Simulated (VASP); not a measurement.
# PdS2 in VASP: single point with PBEsol

Aim: the single point of PdS2 with PBEsol.

Program: VASP 6.6.1. These are calculated values, not measurements. Logs are shortened: lines on timing, memory, paths and dates and some standing lists are left out, and cuts for length are marked.

## 1. The cell of the first run

The cell holds a slab with vacuum, 12 atoms: a = 5.396 Å, b = 5.486 Å, c = 32.800 Å, α = 90.00°, β = 90.00°, γ = 90.00°.

## 2. Single point, PBEsol

INCAR reads:

```
SYSTEM = PdS2
PREC = Accurate
ENCUT = 520
EDIFF = 1E-6
ISMEAR = -1
SIGMA = 0.02
LREAL = .False.
LASPH = .True.
NELM = 60
ALGO = Normal
ISIF = 2
LWAVE = .False.
LCHARG = .False.
LDIPOL = .True.
IDIPOL = 3
DIPOL = 0.5 0.5 0.500
GGA = PS
NBANDS = 56
```

KPOINTS reads:

```
regular mesh
0
Gamma
  4 4 1
  0 0 0
```

POSCAR reads:

```
PdS2
1.0
    5.3959831651      0.0000000000      0.0000000000
    0.0000000000      5.4861408946      0.0000000000
    0.0000000000      0.0000000000     32.8000000000
S Pd
8 4
Direct
    0.3947201669      0.8880918324      0.4267730132
    0.1052798331      0.3880918324      0.4267730132
    0.6043545363      0.1101561289      0.4655518103
    0.8956454637      0.6101561289      0.4655518103
    0.1043545363      0.1101561289      0.5344481897
    0.3956454637      0.6101561289      0.5344481897
    0.6052798331      0.3880918324      0.5732269868
    0.8947201669      0.8880918324      0.5732269868
    0.4953912482      0.5017520387      0.4485558167
    0.0046087518      0.0017520387      0.4485558167
    0.5046087518      0.0017520387      0.5514441833
   -0.0046087518      0.5017520387      0.5514441833
```

Potentials or basis: VASP PAW PBE potentials, release 64 (S, Pd).

Run with:

```bash
cat potpaw_PBE.64/S/POTCAR potpaw_PBE.64/Pd/POTCAR > POTCAR
mpirun -np 1 vasp_std > vasp.out
```

OUTCAR:

```text
SYSTEM = PdS2
   PREC = Accurate
   ENCUT = 520
   EDIFF = 1E-6
   ISMEAR = -1
   LREAL = .False.
   LASPH = .True.
   NELM = 60
   ISIF = 2
   GGA = PS

 ion  position               nearest neighbor table
   1  0.395  0.888  0.427-   3 2.09   9 2.30  10 2.31
   2  0.105  0.388  0.427-   4 2.09  10 2.30   9 2.31
   3  0.604  0.110  0.466-   1 2.09   9 2.30  10 2.31  11 2.93
   4  0.896  0.610  0.466-   2 2.09  10 2.30   9 2.31  12 2.93
   5  0.104  0.110  0.534-   8 2.09  12 2.30  11 2.31  10 2.93
   6  0.396  0.610  0.534-   7 2.09  11 2.30  12 2.31   9 2.93
   7  0.605  0.388  0.573-   6 2.09  11 2.30  12 2.31
   8  0.895  0.888  0.573-   5 2.09  12 2.30  11 2.31
   9  0.495  0.502  0.449-   3 2.30   1 2.30   4 2.31   2 2.31   6 2.93
  10  0.005  0.002  0.449-   4 2.30   2 2.30   3 2.31   1 2.31   5 2.93
  11  0.505  0.002  0.551-   6 2.30   7 2.30   5 2.31   8 2.31   3 2.93
  12  0.995  0.502  0.551-   5 2.30   8 2.30   6 2.31   7 2.31   4 2.93

  LATTYP: Found a simple orthorhombic cell.
 ALAT       =     5.3959831651
 B/A-ratio  =     1.0167083044
 C/A-ratio  =     6.0785956880

  Lattice vectors:

 A1 = (   5.3959831651,   0.0000000000,   0.0000000000)
 A2 = (   0.0000000000,   5.4861408946,   0.0000000000)
 A3 = (   0.0000000000,   0.0000000000,  32.8000000000)

Analysis of symmetry for initial positions (statically):
=====================================================================
 Subroutine PRICEL returns:
 Original cell was already a primitive cell.

 Routine SETGRP: Setting up the symmetry group for a
 simple orthorhombic supercell.

 Subroutine GETGRP returns: Found  4 space group operations
 (whereof  1 operations were pure point group operations)
 out of a pool of  8 trial point group operations.

The static configuration has the point symmetry C_1 .
 The point group associated with its full space group is C_2v.

Analysis of symmetry for dynamics (positions and initial velocities):
=====================================================================
 Subroutine PRICEL returns:
 Original cell was already a primitive cell.

 Routine SETGRP: Setting up the symmetry group for a
 simple orthorhombic supercell.

 Subroutine GETGRP returns: Found  4 space group operations
 (whereof  1 operations were pure point group operations)
 out of a pool of  8 trial point group operations.

[... 117 lines left out ...]
   NUPDOWN=      -1.0000    fix difference up-down
   EMIN   =  10.00;   EMAX   =-10.00  energy-range for DOS
   EFERMI =   0.00;   METHOD = LEGACY
   ISMEAR =    -1;   SIGMA  =   0.02  broadening in eV -4-tet -1-fermi 0-gaus
   EFERMI_NEDOS =   21; number of points for ismear=-14 and -15
   IALGO  =     38    algorithm
   IMIX   =      4    mixing-type and parameters
     AMIX     =   0.40;   BMIX     =  1.00
     AMIX_MAG =   1.60;   BMIX_MAG =  1.00
  volume/ion in A,a.u.               =      80.92       546.04
  Fermi-wavevector in a.u.,A,eV,Ry     =   0.735358  1.389624  7.357362  0.540751
  Thomas-Fermi vector in A             =   1.828535
   LORBIT       =      0    0 simple, 1 ext, 2 COOP (PROOUT), +10 PAW based schemes
   GGA     = PS    functional components
   LHFCALC =     F    Hartree Fock is set to
   AEXX    =    0.0000 exact exchange contribution
   IVDW    =     0    specifies the selected vdW correction
   LEPSILON=     F    determine dielectric tensor
   LRPA    =     F    only Hartree local field effects (RPA)
 non-spin polarized calculation
  energy-cutoff  :      520.00
  volume of cell :      970.98
 maximum number of plane-waves:     26220
   NGX = 21   NGY = 21   NGZ =121

 number of electron      88.0000008 magnetization

 dipolmoment           0.000000      0.000000      0.000000 electrons x Angstroem

 Free energy of the ion-electron system (eV)
  ---------------------------------------------------
  ext. energy  EPLUGINS =         0.00000000
  ---------------------------------------------------
  free energy    TOTEN  =       -62.60649120 eV

  energy without entropy =      -62.60649119  energy(sigma->0) =      -62.60649119

 E-fermi :  -2.1225     XC(G=0):  -2.7295

 val. band max:       -2.4422789761   @ k =   0.0000   0.0000   0.0000
 cond. band min:      -1.7760902349   @ k =   0.5000   0.5000   0.0000
 fundamental gap:      0.6661887412
 Fermi energy:        -2.1225374285

 k-point     1 :       0.0000    0.0000    0.0000
  band No.  band energies     occupation
      1     -18.8551      2.00000
      2     -18.5903      2.00000
      3     -17.8124      2.00000
      4     -17.7960      2.00000
      5     -14.5464      2.00000
      6     -14.3501      2.00000
[... 520 lines left out ...]
     55       2.2306      0.00000
     56       2.2306      0.00000

------------------------ aborting loop because EDIFF is reached ----------------------------------------

 vacuum level on the upper side and lower side of the slab       (xc-potential included)        -0.005        -0.005

  FORCE on cell =-STRESS in cart. coord.  units (eV):
  Direction    XX          YY          ZZ          XY          YZ          ZX
  --------------------------------------------------------------------------------------
  -------------------------------------------------------------------------------------
  Total        2.6724015      2.5839735      1.0938267      0.0000000      0.0000000      0.0000000
  in kB        4.4096174      4.2637060      1.8048774      0.0000000      0.0000000      0.0000000
  external PRESSURE =       3.4927336 kB  Pullay stress =       0.0000000 kB

 VOLUME and BASIS-vectors are now :
 -----------------------------------------------------------------------------
  energy-cutoff  :      520.00
  volume of cell :      970.98
      direct lattice vectors                 reciprocal lattice vectors
     5.395983165  0.000000000  0.000000000     0.185323039  0.000000000  0.000000000
     0.000000000  5.486140895  0.000000000     0.000000000  0.182277491  0.000000000
     0.000000000  0.000000000 32.800000000     0.000000000  0.000000000  0.030487805

 POSITION                                       TOTAL-FORCE (eV/Angst)
 -----------------------------------------------------------------------------------
      2.12990      4.87220     13.99815         0.039939      0.040048     -0.033895
      0.56809      2.12913     13.99815        -0.039939      0.040048     -0.033895
      3.26109      0.60433     15.27010        -0.038442     -0.048375     -0.078500
      4.83289      3.34740     15.27010         0.038442     -0.048375     -0.078500
      0.56310      0.60433     17.52990        -0.038442     -0.048375      0.078500
      2.13490      3.34740     17.52990         0.038442     -0.048375      0.078500
      3.26608      2.12913     18.80185        -0.039939      0.040048      0.033895
      4.82789      4.87220     18.80185         0.039939      0.040048      0.033895
      2.67312      2.75268     14.71263        -0.007209      0.008327     -0.076850
      0.02487      0.00961     14.71263         0.007209      0.008327     -0.076850
      2.72286      0.00961     18.08737         0.007209      0.008327      0.076850
      5.37111      2.75268     18.08737        -0.007209      0.008327      0.076850
 -----------------------------------------------------------------------------------
    total drift:                                0.000000     -0.001603      0.000003

  FREE ENERGIE OF THE ION-ELECTRON SYSTEM (eV)
  ---------------------------------------------------
  free  energy   TOTEN  =       -62.6064911975 eV

  energy  without entropy=      -62.6064911869  energy(sigma->0) =      -62.60649119

 vacuum level on the upper side and lower side of the slab         2.614         2.614
```

Run time: 13 min. Hardware: 1 thread of Intel Xeon Platinum 8559C (Emerald Rapids), shared host; peak memory 1 GiB.

Results:

```
Free energy            : -62.6065 eV
Largest force          : 0.100 eV/Å
Band gap on the k mesh : 0.67 eV (least direct gap 1.19 eV)
```

Forces in eV/Å, atoms in the order of the input:
```
S    0.040  0.040 -0.034
S   -0.040  0.040 -0.034
S   -0.038 -0.048 -0.079
S    0.038 -0.048 -0.079
S   -0.038 -0.048  0.079
S    0.038 -0.048  0.079
S   -0.040  0.040  0.034
S    0.040  0.040  0.034
Pd  -0.007  0.008 -0.077
Pd   0.007  0.008 -0.077
Pd   0.007  0.008  0.077
Pd  -0.007  0.008  0.077
```

Levels at points of the mesh, in eV from the valence-band top:
| k point | band 42 | band 43 | band 44 | band 45 | band 46 | band 47 |
| --- | --- | --- | --- | --- | --- | --- |
| (0.00, 0.00, 0.00) | -0.95 | -0.90 | 0.00 | 1.41 | 1.42 | 1.63 |
| (0.50, 0.00, 0.00) | -0.73 | -0.46 | -0.46 | 1.01 | 1.01 | 1.12 |
| (0.00, 0.50, 0.00) | -0.78 | -0.63 | -0.63 | 1.19 | 1.19 | 1.21 |
| (0.50, 0.50, 0.00) | -1.01 | -1.01 | -1.01 | 0.67 | 0.67 | 0.67 |

Caveat: semilocal functionals underestimate gaps, and a narrow one can read as zero; the PAW data sets were made with another functional, which shifts forces and pressure a little.
